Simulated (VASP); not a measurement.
# TaSnO3 (P4/mmm) in VASP: single point with PBEsol

Aim: the single point of TaSnO3 with PBEsol.

Program: VASP 6.6.1. These are calculated values, not measurements. Logs are shortened: lines on timing, memory, paths and dates and some standing lists are left out, and cuts for length are marked.

## (1) The cell of the first run

It takes space group P4/mmm (No. 123, tetragonal). Conventional cell: a = 3.880 Å, b = 3.880 Å, c = 3.958 Å, α = 90.00°, β = 90.00°, γ = 90.00°. Within 2.6 Å of Ta (site symmetry 4/mmm) lie 6 O at 1.94 to 1.98 Å. Within 3.6 Å of Sn (site symmetry 4/mmm) lie 12 O at 2.74 to 2.77 Å and 8 Ta at 3.38 Å. O (site symmetry 4/mmm) has 2 Ta at 1.98 Å within 2.6 Å. Within 2.6 Å of O (site symmetry mmm) lie 2 Ta at 1.94 Å.

## (2) Single point, PBEsol (strain +0.0200 x Voigt [1, 0, 0, 0, 0, 0])

File INCAR:

```
SYSTEM = TaSnO3
PREC = Accurate ; ENCUT = 520
EDIFF = 1E-6 ; ISMEAR = 0
SIGMA = 0.15 ; LREAL = .FALSE.
LASPH = .TRUE. ; NELM = 60
ALGO = Normal ; ISIF = 2
LWAVE = .FALSE. ; LCHARG = .FALSE.
GGA = PS ; NBANDS = 30
```

File KPOINTS:

```
regular mesh
0
G
  12 12 12
  0 0 0
```

File POSCAR:

```
TaSnO3
1.0
    3.9576000000      0.0000000000      0.0000000000
    0.0000000000      3.8800000000      0.0000000000
    0.0000000000      0.0000000000      3.8800000000
Ta Sn O
1 1 3
Direct
    0.5000000000      0.5000000000      0.5000000000
    0.0000000000      0.0000000000      0.0000000000
    0.0000000000      0.5000000000      0.5000000000
    0.5000000000      0.0000000000      0.5000000000
    0.5000000000      0.5000000000      0.0000000000
```

Potentials or basis: VASP PAW PBE potentials, release 64 (Ta_pv, Sn_d, O).

Command:

```console
> cat potpaw_PBE.64/Ta_pv/POTCAR potpaw_PBE.64/Sn_d/POTCAR potpaw_PBE.64/O/POTCAR > POTCAR
> mpirun -np 1 vasp_std > vasp.out
```

OUTCAR:

```text
SYSTEM = TaSnO3
   PREC = Accurate
   ENCUT = 520
   EDIFF = 1E-6
   ISMEAR = 0
   LREAL = .FALSE.
   LASPH = .TRUE.
   NELM = 60
   ISIF = 2
   GGA = PS

 ion  position               nearest neighbor table
   1  0.500  0.500  0.500-   4 1.94   5 1.94   5 1.94   4 1.94   3 1.98   3 1.98   2 3.38   2 3.38
                             2 3.38   2 3.38   2 3.38   2 3.38   2 3.38   2 3.38
   2  0.000  0.000  0.000-   3 2.74   3 2.74   3 2.74   3 2.74   4 2.77   5 2.77   5 2.77   4 2.77
                             4 2.77   5 2.77   4 2.77   5 2.77   1 3.38   1 3.38   1 3.38   1 3.38
   3  0.000  0.500  0.500-   1 1.98   1 1.98   2 2.74   2 2.74   2 2.74   2 2.74
   4  0.500  0.000  0.500-   1 1.94   1 1.94   2 2.77   2 2.77   2 2.77   2 2.77
   5  0.500  0.500  0.000-   1 1.94   1 1.94   2 2.77   2 2.77   2 2.77   2 2.77

  LATTYP: Found a simple tetragonal cell.
 ALAT       =     3.8800000000
 C/A-ratio  =     1.0200000000

  Lattice vectors:

 A1 = (   0.0000000000,   3.8800000000,   0.0000000000)
 A2 = (   0.0000000000,   0.0000000000,   3.8800000000)
 A3 = (   3.9576000000,   0.0000000000,   0.0000000000)

Analysis of symmetry for initial positions (statically):
=====================================================================
 Subroutine PRICEL returns:
 Original cell was already a primitive cell.

 Routine SETGRP: Setting up the symmetry group for a
 simple tetragonal supercell.

 Subroutine GETGRP returns: Found 16 space group operations
 (whereof 16 operations were pure point group operations)
 out of a pool of 16 trial point group operations.

The static configuration has the point symmetry D_4h.

Analysis of symmetry for dynamics (positions and initial velocities):
=====================================================================
 Subroutine PRICEL returns:
 Original cell was already a primitive cell.

 Routine SETGRP: Setting up the symmetry group for a
 simple tetragonal supercell.

 Subroutine GETGRP returns: Found 16 space group operations
 (whereof 16 operations were pure point group operations)
 out of a pool of 16 trial point group operations.

The dynamic configuration has the point symmetry D_4h.

 Subroutine INISYM returns: Found 16 space group operations
 (whereof 16 operations are pure point group operations),
 and found     1 'primitive' translations

----------------------------------------------------------------------------------------

                                     Primitive cell

  volume of cell :      59.5793

  direct lattice vectors                    reciprocal lattice vectors
     3.957600000  0.000000000  0.000000000     0.252678391  0.000000000  0.000000000
     0.000000000  3.880000000  0.000000000     0.000000000  0.257731959  0.000000000
     0.000000000  0.000000000  3.880000000     0.000000000  0.000000000  0.257731959

  length of vectors
     3.957600000  3.880000000  3.880000000     0.252678391  0.257731959  0.257731959

  position of ions in fractional coordinates (direct lattice)
     0.500000000  0.500000000  0.500000000
     0.000000000  0.000000000  0.000000000
     0.000000000  0.500000000  0.500000000
     0.500000000  0.000000000  0.500000000
     0.500000000  0.500000000  0.000000000

  ion indices of the primitive-cell ions
   primitive index   ion index
                 1           1
                 2           2
                 3           3
                 4           4
                 5           5

----------------------------------------------------------------------------------------

 KPOINTS: regular mesh

Automatic generation of k-mesh.
 Grid dimensions read from file:
 generate k-points for:   12   12   12

 Generating k-lattice:

  Cartesian coordinates                     Fractional coordinates (reciprocal lattice)
     0.021056533  0.000000000  0.000000000     0.083333333  0.000000000  0.000000000
     0.000000000  0.021477663  0.000000000     0.000000000  0.083333333  0.000000000
     0.000000000  0.000000000  0.021477663     0.000000000  0.000000000  0.083333333

  Length of vectors
     0.021056533  0.021477663  0.021477663

  Shift w.r.t. Gamma in fractional coordinates (k-lattice)
     0.000000000  0.000000000  0.000000000

 Subroutine IBZKPT returns following result:
 ===========================================

 Found    196 irreducible k-points:

 Following reciprocal coordinates:
            Coordinates               Weight
  0.000000  0.000000  0.000000      1.000000
  0.083333  0.000000  0.000000      2.000000
  0.166667  0.000000  0.000000      2.000000
  0.250000  0.000000  0.000000      2.000000
  0.333333  0.000000  0.000000      2.000000
  0.416667  0.000000  0.000000      2.000000
[... 16 lines left out ...]
  0.083333  0.250000  0.000000      8.000000
  0.166667  0.250000  0.000000      8.000000
 [... further k-points ...]
   k-points           NKPTS =    196   k-points in BZ     NKDIM =    196   number of bands    NBANDS=     30
   number of dos      NEDOS =    301   number of ions     NIONS =      5
   total plane-waves  NPLWV =  27000
   dimension x,y,z NGX =    30 NGY =   30 NGZ =   30
   dimension x,y,z NGXF=    60 NGYF=   60 NGZF=   60
   ions per type =               1   1   3
   NGX,Y,Z   is equivalent  to a cutoff of  12.60, 12.85, 12.85 a.u.
   NGXF,Y,Z  is equivalent  to a cutoff of  25.20, 25.71, 25.71 a.u.
 SYSTEM =  TaSnO3
   PREC   = accura    normal or accurate (medium, high low for compatibility)
   ISTART =      0    job   : 0-new  1-cont  2-samecut
   ICHARG =      2    charge: 1-file 2-atom 10-const
   ISPIN  =      1    spin polarized calculation?
   LNONCOLLINEAR =      F non collinear calculations
   LSORBIT =      F    spin-orbit coupling
   LASPH  =      T    aspherical Exc in radial PAW
   ENCUT  =  520.0 eV  38.22 Ry    6.18 a.u.   7.36  7.21  7.21*2*pi/ulx,y,z
   NELM   =     60;   NELMIN=  2; NELMDL= -5     # of ELM steps
   EDIFF  = 0.1E-05   stopping-criterion for ELM
   LREAL  =      F    real-space projection
[... 7 lines left out ...]
   TEBEG  =    0.0;   TEEND  =   0.0 temperature during run
   PSTRESS=    0.0 pullay stress
   NELECT =      43.0000    total number of electrons
   NUPDOWN=      -1.0000    fix difference up-down
   EMIN   =  10.00;   EMAX   =-10.00  energy-range for DOS
   EFERMI =   0.00;   METHOD = LEGACY
   ISMEAR =     0;   SIGMA  =   0.15  broadening in eV -4-tet -1-fermi 0-gaus
   EFERMI_NEDOS =   21; number of points for ismear=-14 and -15
   IALGO  =     38    algorithm
   IMIX   =      4    mixing-type and parameters
     AMIX     =   0.40;   BMIX     =  1.00
     AMIX_MAG =   1.60;   BMIX_MAG =  1.00
  volume/ion in A,a.u.               =      11.92        80.41
  Fermi-wavevector in a.u.,A,eV,Ry     =   1.468473  2.775011 29.339766  2.156412
  Thomas-Fermi vector in A             =   2.583966
   LORBIT       =      0    0 simple, 1 ext, 2 COOP (PROOUT), +10 PAW based schemes
   GGA     = PS    functional components
   LHFCALC =     F    Hartree Fock is set to
   AEXX    =    0.0000 exact exchange contribution
   IVDW    =     0    specifies the selected vdW correction
   LEPSILON=     F    determine dielectric tensor
   LRPA    =     F    only Hartree local field effects (RPA)
 non-spin polarized calculation
 Gauss-broadening in eV      SIGMA  =   0.15
  energy-cutoff  :      520.00
  volume of cell :       59.58
 maximum number of plane-waves:      1622
 NGX is ok and might be reduce to    30
   NGX = 15   NGY = 15   NGZ = 15

 number of electron      42.9999998 magnetization

 Free energy of the ion-electron system (eV)
  ---------------------------------------------------
  ext. energy  EPLUGINS =         0.00000000
  ---------------------------------------------------
  free energy    TOTEN  =       -42.06901731 eV

  energy without entropy =      -42.04116812  energy(sigma->0) =      -42.05509271

 E-fermi :   9.0631     XC(G=0): -12.1833

 val. band max:        9.0598107910   @ k =   0.0000   0.4167   0.1667
 cond. band min:       9.0651256306   @ k =   0.1667   0.0833   0.0833
 fundamental gap:      0.0053148396
 Fermi energy:         9.0631352594

 k-point     1 :       0.0000    0.0000    0.0000
  band No.  band energies     occupation
      1     -27.3503      2.00000
      2     -27.3503      2.00000
      3     -27.2962      2.00000
      4     -14.0047      2.00000
      5     -13.9956      2.00000
      6     -13.9271      2.00000
[... 22 lines left out ...]
     29      13.7661      0.00000
     30      14.7424      0.00000

 k-point     2 :       0.0833    0.0000    0.0000
  band No.  band energies     occupation
      1     -27.3500      2.00000
      2     -27.3500      2.00000
      3     -27.3049      2.00000
      4     -14.0007      2.00000
      5     -13.9930      2.00000
      6     -13.9279      2.00000
[... 22 lines left out ...]
     29      13.7788      0.00000
     30      14.8422      0.00000

 k-point     3 :       0.1667    0.0000    0.0000
  band No.  band energies     occupation
      1     -27.3492      2.00000
      2     -27.3492      2.00000
      3     -27.3285      2.00000
      4     -13.9898      2.00000
      5     -13.9856      2.00000
      6     -13.9302      2.00000
[... 22 lines left out ...]
     29      14.4891      0.00000
     30      15.1346      0.00000

 k-point     4 :       0.2500    0.0000    0.0000
  band No.  band energies     occupation
      1     -27.3605      2.00000
      2     -27.3480      2.00000
      3     -27.3480      2.00000
      4     -13.9756      2.00000
      5     -13.9751      2.00000
      6     -13.9332      2.00000
[... 616 lines left out ...]
     29      15.4523      0.00000
     30      15.7203      0.00000

 k-point    23 :       0.0833    0.2500    0.0000
  band No.  band energies     occupation
      1     -27.4310      2.00000
      2     -27.3470      2.00000
      3     -27.3018      2.00000
      4     -13.9789      2.00000
      5     -13.9625      2.00000
      6     -13.9384      2.00000
[... 22 lines left out ...]
     29      15.5509      0.00000
     30      15.9296      0.00000

 k-point    24 :       0.1667    0.2500    0.0000
  band No.  band energies     occupation
      1     -27.4300      2.00000
      2     -27.3461      2.00000
      3     -27.3252      2.00000
      4     -13.9740      2.00000
      5     -13.9580      2.00000
      6     -13.9468      2.00000
[... 22 lines left out ...]
     29      15.9202      0.00000
     30      16.3415      0.00000

 [... further k-points ...]

------------------------ aborting loop because EDIFF is reached ----------------------------------------

  FORCE on cell =-STRESS in cart. coord.  units (eV):
  Direction    XX          YY          ZZ          XY          YZ          ZX
  --------------------------------------------------------------------------------------
  -------------------------------------------------------------------------------------
  Total        6.8952341      9.7708810      9.7708810     -0.0000000      0.0000000      0.0000000
  in kB      185.4232770    262.7537717    262.7537717     -0.0000000      0.0000000      0.0000000
  external PRESSURE =     236.9769402 kB  Pullay stress =       0.0000000 kB

 VOLUME and BASIS-vectors are now :
 -----------------------------------------------------------------------------
  energy-cutoff  :      520.00
  volume of cell :       59.58
      direct lattice vectors                 reciprocal lattice vectors
     3.957600000  0.000000000  0.000000000     0.252678391  0.000000000  0.000000000
     0.000000000  3.880000000  0.000000000     0.000000000  0.257731959  0.000000000
     0.000000000  0.000000000  3.880000000     0.000000000  0.000000000  0.257731959

 POSITION                                       TOTAL-FORCE (eV/Angst)
 -----------------------------------------------------------------------------------
      1.97880      1.94000      1.94000         0.000000      0.000000      0.000000
      0.00000      0.00000      0.00000         0.000000      0.000000      0.000000
      0.00000      1.94000      1.94000         0.000000      0.000000      0.000000
      1.97880      0.00000      1.94000         0.000000      0.000000      0.000000
      1.97880      1.94000      0.00000         0.000000      0.000000      0.000000
 -----------------------------------------------------------------------------------
    total drift:                                0.000000      0.000000     -0.000000

  FREE ENERGIE OF THE ION-ELECTRON SYSTEM (eV)
  ---------------------------------------------------
  free  energy   TOTEN  =       -42.0690173077 eV

  energy  without entropy=      -42.0411681161  energy(sigma->0) =      -42.05509271
```

Wall time 4.3 min (1 thread of Intel Xeon Platinum 8375C at 2.90GHz (Ice Lake), shared host); peak memory 0.42 GiB.

What came out:

| Quantity | Value |
| --- | --- |
| Free energy | -42.0690 eV |
| Pressure | 23.7 GPa |
| Band gap on the k mesh | zero (an odd number of electrons rules out a gap without spin polarisation) |

Levels at points of the mesh, in eV from the Fermi level:
```csv
k point,band 19,band 20,band 21,band 22,band 23,band 24
"(0.00, 0.00, 0.00)",-4.57,-4.52,-4.52,-0.89,-0.89,-0.85
"(0.50, 0.00, 0.00)",-4.58,-4.58,-2.80,-0.78,-0.78,1.64
"(0.00, 0.50, 0.00)",-4.64,-4.57,-2.66,-0.88,-0.79,1.76
"(0.50, 0.50, 0.00)",-5.14,-4.11,-3.83,1.24,1.39,1.48
"(0.00, 0.50, 0.50)",-5.25,-4.13,-3.98,1.02,1.57,1.57
"(0.50, 0.50, 0.50)",-4.03,-4.03,-3.99,2.65,2.65,2.68
```

Caveat: the cell differs from its parent crystal (strain +0.0200 x Voigt [1, 0, 0, 0, 0, 0]); the cell stands under pressure; the PAW data sets were made with another functional, which shifts forces and pressure a little; spin-orbit coupling is left out, which moves the levels of the heavy elements; an odd number of electrons without spin polarisation forces a metal; a magnetic or distorted state may lie lower.
